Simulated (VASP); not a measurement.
# Sn2Pt (Fm-3m) in VASP: a series of runs, part 2 of 3

VASP 6.6.1. Earlier steps stand in the parts before.

### 3 Single point, r2SCAN+D4

This run uses another cell than the first one, of 22.10 Å³/atom, 1.027 times its volume.

POSCAR reads:

```
Sn2Pt
1.0
    0.0000000000      3.2125000000      3.2125000000
    3.2125000000      0.0000000000      3.2125000000
    3.2125000000      3.2125000000      0.0000000000
Sn Pt
2 1
Direct
    0.2500000000      0.2500000000      0.2500000000
    0.7500000000      0.7500000000      0.7500000000
    0.0000000000      0.0000000000      0.0000000000
```

INCAR.step1 reads:

```
SYSTEM = Sn2Pt
ALGO = Normal
EDIFF = 1E-5
ENCUT = 550
GGA = PE
GGA_COMPAT = .FALSE.
ISMEAR = 1
LASPH = .TRUE.
LCHARG = .FALSE.
LREAL = .FALSE.
LWAVE = .TRUE.
NBANDS = 26
NELM = 120
PREC = Accurate
SIGMA = 0.1
```

INCAR.step2 reads:

```
SYSTEM = Sn2Pt
ALGO = Normal
EDIFF = 1E-6
ENCUT = 550
GGA_COMPAT = .FALSE.
ISIF = 2
ISMEAR = 1
ISTART = 1
IVDW = 13
LASPH = .TRUE.
LCHARG = .FALSE.
LMIXTAU = .TRUE.
LREAL = .FALSE.
LWAVE = .FALSE.
METAGGA = R2SCAN
NBANDS = 26
NELM = 120
PREC = Accurate
SIGMA = 0.1
VDW_A1 = 0.51559235
VDW_A2 = 5.77342911
VDW_S6 = 1.0
VDW_S8 = 0.6018749
```

KPOINTS reads:

```
k-points
0
G
  6 6 6
  0 0 0
```

Potentials or basis: VASP PAW PBE potentials, release 64 (Sn_d, Pt).

On the command line:

```bash
$ cat potpaw_PBE.64/Sn_d/POTCAR potpaw_PBE.64/Pt/POTCAR > POTCAR
$ cp INCAR.step1 INCAR
$ mpirun -np 1 vasp_std > vasp.out
$ cp INCAR.step2 INCAR
$ mpirun -np 1 vasp_std > vasp.out
```

OUTCAR:

```text
SYSTEM = Sn2Pt
   EDIFF = 1E-6
   ENCUT = 550
   ISIF = 2
   ISMEAR = 1
   ISTART = 1
   IVDW = 13
   LASPH = .TRUE.
   LREAL = .FALSE.
   METAGGA = R2SCAN
   NELM = 120
   PREC = Accurate

 ion  position               nearest neighbor table
   1  0.250  0.250  0.250-   3 2.78   3 2.78   3 2.78   3 2.78   2 3.21   2 3.21   2 3.21   2 3.21
                             2 3.21   2 3.21
   2  0.750  0.750  0.750-   3 2.78   3 2.78   3 2.78   3 2.78   1 3.21   1 3.21   1 3.21   1 3.21
                             1 3.21   1 3.21
   3  0.000  0.000  0.000-   2 2.78   2 2.78   2 2.78   1 2.78   1 2.78   1 2.78   2 2.78   1 2.78

  LATTYP: Found a face centered cubic cell.
 ALAT       =     6.4250000000

  Lattice vectors:

 A1 = (   0.0000000000,   3.2125000000,   3.2125000000)
 A2 = (   3.2125000000,   0.0000000000,   3.2125000000)
 A3 = (   3.2125000000,   3.2125000000,   0.0000000000)

Analysis of symmetry for initial positions (statically):
=====================================================================
 Subroutine PRICEL returns:
 Original cell was already a primitive cell.

 Routine SETGRP: Setting up the symmetry group for a
 face centered cubic supercell.

[... 158 lines left out ...]

 E-fermi :   9.5774     XC(G=0): -12.0883

 val. band max:        9.5512541522   @ k =   0.1667   0.1667   0.0000
 cond. band min:       9.5959971952   @ k =   0.5000   0.3333   0.0000
 fundamental gap:      0.0447430430
 Fermi energy:         9.5774206823

 k-point     1 :       0.0000    0.0000    0.0000
  band No.  band energies     occupation
      1     -13.1563      2.00000
      2     -13.1563      2.00000
      3     -13.0491      2.00000
      4     -13.0491      2.00000
      5     -13.0491      2.00000
      6     -12.8936      2.00000
[... 453 lines left out ...]
     25      18.3460      0.00000
     26      19.7409      0.00000

------------------------ aborting loop because EDIFF is reached ----------------------------------------

  DFT-D4 for vdW energy calculation

  Edisp (eV):   -0.51613

  FORCE on cell =-STRESS in cart. coord.  units (eV):
  Direction    XX          YY          ZZ          XY          YZ          ZX
  --------------------------------------------------------------------------------------
  -------------------------------------------------------------------------------------
  Total       0.48554     0.48554     0.48554     0.00000     0.00000    -0.00000
  in kB      11.73212    11.73212    11.73212     0.00000     0.00000    -0.00000
  external pressure =       11.73 kB  Pullay stress =        0.00 kB

 VOLUME and BASIS-vectors are now :
 -----------------------------------------------------------------------------
  energy-cutoff  :      550.00
  volume of cell :       66.31
      direct lattice vectors                 reciprocal lattice vectors
     0.000000000  3.212500000  3.212500000    -0.155642023  0.155642023  0.155642023
     3.212500000  0.000000000  3.212500000     0.155642023 -0.155642023  0.155642023
     3.212500000  3.212500000  0.000000000     0.155642023  0.155642023 -0.155642023

 POSITION                                       TOTAL-FORCE (eV/Angst)
 -----------------------------------------------------------------------------------
      1.60625      1.60625      1.60625         0.000000      0.000000      0.000000
      4.81875      4.81875      4.81875        -0.000000     -0.000000     -0.000000
      0.00000      0.00000      0.00000         0.000000      0.000000      0.000000
 -----------------------------------------------------------------------------------
    total drift:                                0.000000      0.000000      0.000000

  FREE ENERGIE OF THE ION-ELECTRON SYSTEM (eV)
  ---------------------------------------------------
  free  energy   TOTEN  =      -102.7602660559 eV

  energy  without entropy=     -102.7570393729  energy(sigma->0) =     -102.75919049
```

OUTCAR.step1:

```text
SYSTEM = Sn2Pt
   EDIFF = 1E-5
   ENCUT = 550
   GGA = PE
   ISMEAR = 1
[... 680 lines left out ...]
      1.60625      1.60625      1.60625         0.000000      0.000000      0.000000
      4.81875      4.81875      4.81875        -0.000000     -0.000000     -0.000000
      0.00000      0.00000      0.00000         0.000000      0.000000      0.000000
 -----------------------------------------------------------------------------------
    total drift:                                0.000000      0.000000      0.000000

  FREE ENERGIE OF THE ION-ELECTRON SYSTEM (eV)
  ---------------------------------------------------
  free  energy   TOTEN  =       -14.9836243572 eV

  energy  without entropy=      -14.9770669762  energy(sigma->0) =      -14.98143856
```

Run time: 1.9 min. Hardware: 1 thread of Intel Xeon 6975P-C (Granite Rapids), shared host; peak memory 0.22 GiB.

Results:

- Free energy: -102.7603 eV
- Pressure: 1.2 GPa
- Band gap on the k mesh: zero (band 19 reaches 12.08 eV, above the bottom of band 20 at 8.80 eV)
- Dispersion energy per atom: -0.172 eV

Levels at points of the mesh, in eV from the Fermi level:
```tsv
k point	band 16	band 17	band 18	band 19	band 20	band 21	band 22	band 23
(0.00, 0.00, 0.00)	-3.94	-2.74	2.50	2.50	2.50	2.78	2.78	2.78
(0.50, 0.00, 0.00)	-3.88	-3.88	-0.79	-0.79	0.96	1.15	2.91	2.91
(0.50, 0.50, 0.00)	-3.82	-3.82	-3.64	-3.64	-0.52	2.23	7.58	7.58
```

Caveat: the PAW data sets were made with another functional, which shifts forces and pressure a little; spin-orbit coupling is left out, which moves the levels of the heavy elements; pairwise dispersion overbinds metals, which lowers pressure and volume.

### 4 Single point, r2SCAN+D4

This run uses another cell than the first one, of 22.69 Å³/atom, 1.055 times its volume.

POSCAR reads:

```
Sn2Pt
1.0
    0.0000000000      3.2408054232      3.2408054232
    3.2408054232      0.0000000000      3.2408054232
    3.2408054232      3.2408054232      0.0000000000
Sn Pt
2 1
Direct
    0.2500000000      0.2500000000      0.2500000000
    0.7500000000      0.7500000000      0.7500000000
    0.0000000000      0.0000000000      0.0000000000
```

INCAR.step1 reads:

```
  ALGO = Normal
  EDIFF = 1E-5
  ENCUT = 550
  GGA = PE
  GGA_COMPAT = F
  ISMEAR = 1
  LASPH = T
  LCHARG = F
  LREAL = F
  LWAVE = T
  NBANDS = 26
  NELM = 120
  PREC = Accurate
  SIGMA = 0.1
```

INCAR.step2 reads:

```
  ALGO = Normal
  EDIFF = 1E-6
  ENCUT = 550
  GGA_COMPAT = F
  ISIF = 2
  ISMEAR = 1
  ISTART = 1
  IVDW = 13
  LASPH = T
  LCHARG = F
  LMIXTAU = T
  LREAL = F
  LWAVE = F
  METAGGA = R2SCAN
  NBANDS = 26
  NELM = 120
  PREC = Accurate
  SIGMA = 0.1
  VDW_A1 = 0.51559235
  VDW_A2 = 5.77342911
  VDW_S6 = 1.0
  VDW_S8 = 0.6018749
```

KPOINTS reads:

```
k-points
0
Gamma
  6 6 6
```

Potentials or basis: VASP PAW PBE potentials, release 64 (Sn_d, Pt).

On the command line:

```bash
$ cat potpaw_PBE.64/Sn_d/POTCAR potpaw_PBE.64/Pt/POTCAR > POTCAR
$ cp INCAR.step1 INCAR
$ mpirun -np 1 vasp_std > vasp.out
$ cp INCAR.step2 INCAR
$ mpirun -np 1 vasp_std > vasp.out
```

OUTCAR:

```text
EDIFF = 1E-6
   ENCUT = 550
   ISIF = 2
   ISMEAR = 1
   ISTART = 1
   IVDW = 13
   LASPH = T
   LREAL = F
   METAGGA = R2SCAN
   NELM = 120
   PREC = Accurate

 ion  position               nearest neighbor table
   1  0.250  0.250  0.250-   3 2.81   3 2.81   3 2.81   3 2.81   2 3.24   2 3.24   2 3.24   2 3.24
                             2 3.24   2 3.24
   2  0.750  0.750  0.750-   3 2.81   3 2.81   3 2.81   3 2.81   1 3.24   1 3.24   1 3.24   1 3.24
                             1 3.24   1 3.24
[... 653 lines left out ...]
  Edisp (eV):   -0.50435

  FORCE on cell =-STRESS in cart. coord.  units (eV):
  Direction    XX          YY          ZZ          XY          YZ          ZX
  --------------------------------------------------------------------------------------
  -------------------------------------------------------------------------------------
  Total      -0.57500    -0.57500    -0.57500     0.00000     0.00000    -0.00000
  in kB     -13.53292   -13.53292   -13.53292     0.00000     0.00000    -0.00000
  external pressure =      -13.53 kB  Pullay stress =        0.00 kB

 VOLUME and BASIS-vectors are now :
 -----------------------------------------------------------------------------
  energy-cutoff  :      550.00
  volume of cell :       68.08
      direct lattice vectors                 reciprocal lattice vectors
     0.000000000  3.240805423  3.240805423    -0.154282635  0.154282635  0.154282635
     3.240805423  0.000000000  3.240805423     0.154282635 -0.154282635  0.154282635
     3.240805423  3.240805423  0.000000000     0.154282635  0.154282635 -0.154282635

 POSITION                                       TOTAL-FORCE (eV/Angst)
 -----------------------------------------------------------------------------------
      1.62040      1.62040      1.62040        -0.000000     -0.000000     -0.000000
      4.86121      4.86121      4.86121         0.000000      0.000000      0.000000
      0.00000      0.00000      0.00000        -0.000000     -0.000000     -0.000000
 -----------------------------------------------------------------------------------
    total drift:                                0.000000      0.000000      0.000000

  FREE ENERGIE OF THE ION-ELECTRON SYSTEM (eV)
  ---------------------------------------------------
  free  energy   TOTEN  =      -102.7595992108 eV

  energy  without entropy=     -102.7555164579  energy(sigma->0) =     -102.75823829
```

Wall time 2 min (1 thread of Intel Xeon 6975P-C (Granite Rapids), shared host); peak memory 0.22 GiB.

What came out:

```
Free energy                : -102.7596 eV
Pressure                   : -1.4 GPa
Band gap on the k mesh     : zero (band 19 reaches 11.63 eV, above the bottom of band 20 at 8.34 eV)
Dispersion energy per atom : -0.168 eV
```

Levels at points of the mesh, in eV from the Fermi level:
| k point | band 15 | band 16 | band 17 | band 18 | band 19 | band 20 | band 21 | band 22 | band 23 | band 24 |
| --- | --- | --- | --- | --- | --- | --- | --- | --- | --- | --- |
| (0.00, 0.00, 0.00) | -3.77 | -3.77 | -2.82 | 2.48 | 2.48 | 2.48 | 2.79 | 2.79 | 2.79 | 4.32 |
| (0.50, 0.00, 0.00) | -4.21 | -3.71 | -3.71 | -0.70 | -0.70 | 0.98 | 1.05 | 2.89 | 2.89 | 8.33 |
| (0.50, 0.50, 0.00) | -4.03 | -3.66 | -3.64 | -3.47 | -3.47 | -0.55 | 2.27 | 7.43 | 7.43 | 7.89 |

Caveat: the PAW data sets were made with another functional, which shifts forces and pressure a little; spin-orbit coupling is left out, which moves the levels of the heavy elements; pairwise dispersion overbinds metals, which lowers pressure and volume.

[end of part 2 of 3]
